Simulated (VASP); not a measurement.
# Li (Im-3m) in VASP: further runs, part 2 of 2

VASP 6.6.1. The steps go on from the part before.

### Step 4. Single point, revPBE

This run uses another cell than the first one, of 20.31 Å³/atom, 0.922 times its volume.

File INCAR:

```
SYSTEM = Li
ALGO = Fast
EDIFF = 1E-7
ENCUT = 520
GGA = RE
ISIF = 2
ISMEAR = -1
LASPH = .TRUE.
LCHARG = .FALSE.
LREAL = .FALSE.
LWAVE = .FALSE.
NBANDS = 8
NELM = 100
PREC = Accurate
SIGMA = 0.05
```

File KPOINTS:

```
k-points
0
G
  11 11 11
  0 0 0
```

File POSCAR:

```
Li
1.0
   -1.7188307657      1.7188307657      1.7188307657
    1.7188307657     -1.7188307657      1.7188307657
    1.7188307657      1.7188307657     -1.7188307657
Li
1
Direct
    0.0000000000      0.0000000000      0.0000000000
```

Potentials or basis: VASP PAW PBE potentials, release 64 (Li_sv).

Launch:

```console
cat potpaw_PBE.64/Li_sv/POTCAR > POTCAR
mpirun -np 1 vasp_std > vasp.out
```

OUTCAR:

```text
SYSTEM = Li
   EDIFF = 1E-7
   ENCUT = 520
   GGA = RE
   ISIF = 2
   ISMEAR = -1
   LASPH = .TRUE.
   LREAL = .FALSE.
   NELM = 100
   PREC = Accurate

 ion  position               nearest neighbor table
   1  0.000  0.000  0.000-

  LATTYP: Found a body centered cubic cell.
 ALAT       =     3.4376615314

  Lattice vectors:

 A1 = (  -1.7188307657,   1.7188307657,   1.7188307657)
 A2 = (   1.7188307657,  -1.7188307657,   1.7188307657)
 A3 = (   1.7188307657,   1.7188307657,  -1.7188307657)

Analysis of symmetry for initial positions (statically):
=====================================================================
 Subroutine PRICEL returns:
 Original cell was already a primitive cell.

 Routine SETGRP: Setting up the symmetry group for a
 body centered cubic supercell.

 Subroutine GETGRP returns: Found 48 space group operations
 (whereof 48 operations were pure point group operations)
 out of a pool of 48 trial point group operations.

The static configuration has the point symmetry O_h .

Analysis of symmetry for dynamics (positions and initial velocities):
=====================================================================
 Subroutine PRICEL returns:
 Original cell was already a primitive cell.

 Routine SETGRP: Setting up the symmetry group for a
 body centered cubic supercell.

 Subroutine GETGRP returns: Found 48 space group operations
 (whereof 48 operations were pure point group operations)
 out of a pool of 48 trial point group operations.

The dynamic configuration has the point symmetry O_h .

 Subroutine INISYM returns: Found 48 space group operations
 (whereof 48 operations are pure point group operations),
 and found     1 'primitive' translations

----------------------------------------------------------------------------------------

                                     Primitive cell

  volume of cell :      20.3123

  direct lattice vectors                    reciprocal lattice vectors
    -1.718830766  1.718830766  1.718830766     0.000000000  0.290895421  0.290895421
     1.718830766 -1.718830766  1.718830766     0.290895421  0.000000000  0.290895421
     1.718830766  1.718830766 -1.718830766     0.290895421  0.290895421  0.000000000

  length of vectors
     2.977102216  2.977102216  2.977102216     0.411388250  0.411388250  0.411388250

  position of ions in fractional coordinates (direct lattice)
     0.000000000  0.000000000  0.000000000

  ion indices of the primitive-cell ions
   primitive index   ion index
                 1           1

----------------------------------------------------------------------------------------

 KPOINTS: k-points

Automatic generation of k-mesh.
 Grid dimensions read from file:
 generate k-points for:   11   11   11

 Generating k-lattice:

  Cartesian coordinates                     Fractional coordinates (reciprocal lattice)
     0.000000000  0.026445038  0.026445038     0.090909091  0.000000000  0.000000000
     0.026445038  0.000000000  0.026445038     0.000000000  0.090909091  0.000000000
     0.026445038  0.026445038  0.000000000     0.000000000  0.000000000  0.090909091

  Length of vectors
     0.037398932  0.037398932  0.037398932

  Shift w.r.t. Gamma in fractional coordinates (k-lattice)
     0.000000000  0.000000000  0.000000000

 Subroutine IBZKPT returns following result:
 ===========================================

 Found     56 irreducible k-points:

 Following reciprocal coordinates:
            Coordinates               Weight
  0.000000  0.000000  0.000000      1.000000
  0.090909  0.000000  0.000000     12.000000
  0.181818  0.000000  0.000000     12.000000
  0.272727  0.000000  0.000000     12.000000
  0.363636  0.000000  0.000000     12.000000
  0.454545  0.000000  0.000000     12.000000
[... 16 lines left out ...]
  0.272727  0.181818  0.090909     48.000000
  0.363636  0.181818  0.090909     24.000000
 [... further k-points ...]
   k-points           NKPTS =     56   k-points in BZ     NKDIM =     56   number of bands    NBANDS=      8
   number of dos      NEDOS =    301   number of ions     NIONS =      1
   total plane-waves  NPLWV =  13824
   dimension x,y,z NGX =    24 NGY =   24 NGZ =   24
   dimension x,y,z NGXF=    48 NGYF=   48 NGZF=   48
   ions per type =               1
   NGX,Y,Z   is equivalent  to a cutoff of  13.40, 13.40, 13.40 a.u.
   NGXF,Y,Z  is equivalent  to a cutoff of  26.80, 26.80, 26.80 a.u.
 SYSTEM =  Li
   PREC   = accura    normal or accurate (medium, high low for compatibility)
   ISTART =      0    job   : 0-new  1-cont  2-samecut
   ICHARG =      2    charge: 1-file 2-atom 10-const
   ISPIN  =      1    spin polarized calculation?
   LNONCOLLINEAR =      F non collinear calculations
   LSORBIT =      F    spin-orbit coupling
   LASPH  =      T    aspherical Exc in radial PAW
   ENCUT  =  520.0 eV  38.22 Ry    6.18 a.u.   5.54  5.54  5.54*2*pi/ulx,y,z
   NELM   =    100;   NELMIN=  2; NELMDL= -5     # of ELM steps
   EDIFF  = 0.1E-06   stopping-criterion for ELM
   LREAL  =      F    real-space projection
   EDIFFG = 0.1E-05   stopping-criterion for IOM
   NSW    =      0    number of steps for IOM
   IBRION =     -1    ionic relax: 0-MD 1-quasi-New 2-CG
   NFREE  =      0    steps in history (QN), initial steepest desc. (CG)
   ISIF   =      2    stress and relaxation
   ISYM   =      2    0-nonsym 1-usesym 2-fastsym
   POTIM  = 0.5000    time-step for ionic-motion
   TEBEG  =    0.0;   TEEND  =   0.0 temperature during run
   PSTRESS=    0.0 pullay stress
   NELECT =       3.0000    total number of electrons
   NUPDOWN=      -1.0000    fix difference up-down
   EMIN   =  10.00;   EMAX   =-10.00  energy-range for DOS
   EFERMI =   0.00;   METHOD = LEGACY
   ISMEAR =    -1;   SIGMA  =   0.05  broadening in eV -4-tet -1-fermi 0-gaus
   EFERMI_NEDOS =   21; number of points for ismear=-14 and -15
   IALGO  =     68    algorithm
   IMIX   =      4    mixing-type and parameters
     AMIX     =   0.40;   BMIX     =  1.00
     AMIX_MAG =   1.60;   BMIX_MAG =  1.00
  volume/ion in A,a.u.               =      20.31       137.07
  Fermi-wavevector in a.u.,A,eV,Ry     =   0.865357  1.635288 10.188631  0.748843
  Thomas-Fermi vector in A             =   1.983589
   LORBIT       =      0    0 simple, 1 ext, 2 COOP (PROOUT), +10 PAW based schemes
   GGA     = RE    functional components
   LHFCALC =     F    Hartree Fock is set to
   AEXX    =    0.0000 exact exchange contribution
   IVDW    =     0    specifies the selected vdW correction
   LEPSILON=     F    determine dielectric tensor
   LRPA    =     F    only Hartree local field effects (RPA)
 non-spin polarized calculation
 RMM-DIIS sequential band-by-band and
  energy-cutoff  :      520.00
  volume of cell :       20.31
 maximum number of plane-waves:       567
 NGX is ok and might be reduce to    24
   NGX = 11   NGY = 11   NGZ = 11

 number of electron       3.0000000 magnetization

 Free energy of the ion-electron system (eV)
  ---------------------------------------------------
  ext. energy  EPLUGINS =         0.00000000
  ---------------------------------------------------
  free energy    TOTEN  =        -1.81225963 eV

  energy without entropy =       -1.80855263  energy(sigma->0) =       -1.81040613

 E-fermi :   0.7133     XC(G=0):  -6.9575

 val. band max:        0.7066836960   @ k =   0.4545   0.0000   0.0000
 cond. band min:       0.8878850142   @ k =   0.1818   0.1818   0.1818
 fundamental gap:      0.1812013182
 Fermi energy:         0.7133386366

 k-point     1 :       0.0000    0.0000    0.0000
  band No.  band energies     occupation
      1     -45.9926      2.00000
      2      -2.8854      2.00000
      3      15.5036      0.00000
      4      15.5036      0.00000
      5      15.5036      0.00000
      6      20.0408      0.00000
      7      20.0408      0.00000
      8      20.0409      0.00000

 k-point     2 :       0.0909    0.0000    0.0000
  band No.  band energies     occupation
      1     -45.9911      2.00000
      2      -2.7279      2.00000
      3      14.3697      0.00000
      4      14.7521      0.00000
      5      15.2127      0.00000
      6      18.3160      0.00000
      7      18.4749      0.00000
      8      20.0057      0.00000
[... 221 lines left out ...]
 k-point    23 :       0.2727    0.1818    0.0909
  band No.  band energies     occupation
      1     -45.9739      2.00000
      2       1.0020      0.00620
      3       5.2396      0.00000
      4       7.6901      0.00000
      5      10.2258      0.00000
      6      20.2179      0.00000
      7      20.8106      0.00000
      8      23.7494      0.00000

 k-point    24 :       0.3636    0.1818    0.0909
  band No.  band energies     occupation
      1     -45.9729      2.00000
      2       1.9341      0.00000
      3       3.9738      0.00000
      4       7.4607      0.00000
      5      10.0948      0.00000
      6      20.2535      0.00000
      7      21.2311      0.00000
      8      24.5590      0.00000

 [... further k-points ...]
[... 5 lines left out ...]
  --------------------------------------------------------------------------------------
  -------------------------------------------------------------------------------------
  Total        0.0586794      0.0586794      0.0586794      0.0000000      0.0000000     -0.0000000
  in kB        4.6284657      4.6284657      4.6284657      0.0000000      0.0000000     -0.0000000
  external PRESSURE =       4.6284657 kB  Pullay stress =       0.0000000 kB

 VOLUME and BASIS-vectors are now :
 -----------------------------------------------------------------------------
  energy-cutoff  :      520.00
  volume of cell :       20.31
      direct lattice vectors                 reciprocal lattice vectors
    -1.718830766  1.718830766  1.718830766     0.000000000  0.290895421  0.290895421
     1.718830766 -1.718830766  1.718830766     0.290895421  0.000000000  0.290895421
     1.718830766  1.718830766 -1.718830766     0.290895421  0.290895421  0.000000000

 POSITION                                       TOTAL-FORCE (eV/Angst)
 -----------------------------------------------------------------------------------
      0.00000      0.00000      0.00000         0.000000     -0.000000      0.000000
 -----------------------------------------------------------------------------------
    total drift:                               -0.000000     -0.000000      0.000000

  FREE ENERGIE OF THE ION-ELECTRON SYSTEM (eV)
  ---------------------------------------------------
  free  energy   TOTEN  =        -1.8122596298 eV

  energy  without entropy=       -1.8085526304  energy(sigma->0) =       -1.81040613
```

stdout:

```text
POSCAR found type information on POSCAR Li
 POSCAR found :  1 types and       1 ions
 scaLAPACK will be used
 -----------------------------------------------------------------------------
|                                                                             |
|                                                                             |
|     You enforced a specific xc type in the INCAR file but a different       |
|     I HOPE YOU KNOW WHAT YOU ARE DOING!                                     |
|                                                                             |
 -----------------------------------------------------------------------------

 LDA part: xc-table for (Slater+PW92), standard interpolation
 POSCAR, INCAR and KPOINTS ok, starting setup
 FFT: planning ... GRIDC
 FFT: planning ... GRID_SOFT
 FFT: planning ... GRID
 WAVECAR not read
 entering main loop
WARNING in EDDRMM: call to ZHEGV failed, returncode =   6  3      3
WARNING in EDDRMM: call to ZHEGV failed, returncode =   8  4      5
WARNING in EDDRMM: call to ZHEGV failed, returncode =   8  4      3
WARNING in EDDRMM: call to ZHEGV failed, returncode =   6  3      6
```

It took 15 s on 1 thread of AMD EPYC 9R45 (Zen 5), shared host; peak memory 0.09 GiB.

What came out:

- Free energy: -1.8123 eV
- Band gap on the k mesh: none (metal or under the smearing width)

Levels at points of the mesh, in eV from the Fermi level:
| k point | band 1 | band 2 | band 3 | band 4 | band 5 |
| --- | --- | --- | --- | --- | --- |
| (0.00, 0.00, 0.00) | -46.71 | -3.60 | 14.79 | 14.79 | 14.79 |

Caveat: the cutoff is under 1.25 times the usual one of these potentials, so pressure, stress and relaxed cells hold a basis-set (Pulay) error; the PAW data sets were made with another functional, which shifts forces and pressure a little.

### Step 5. Overview

| level | cell | gap on the mesh (eV) |
| --- | --- | --- |
| PBEsol | Im-3m, 22.04 Å³/atom | none |
| RPBE | Im-3m, 21.04 Å³/atom | none |
| revPBE | Im-3m, 20.31 Å³/atom | none |

Alike in all rows: task single point; potentials or basis VASP PAW PBE potentials, release 64 (Li_sv); no spin polarisation; k mesh 11 × 11 × 11; cutoff (eV) 520; smearing fermi-dirac 0.05 eV.

Every run on the cell as given and a fine mesh finds a metal.

Caveats: the cutoff is under 1.25 times the usual one of these potentials, so pressure, stress and relaxed cells hold a basis-set (Pulay) error; the PAW data sets were made with another functional, which shifts forces and pressure a little.

Total energies depend on the potentials used, so only differences within one code and one set of settings carry meaning.
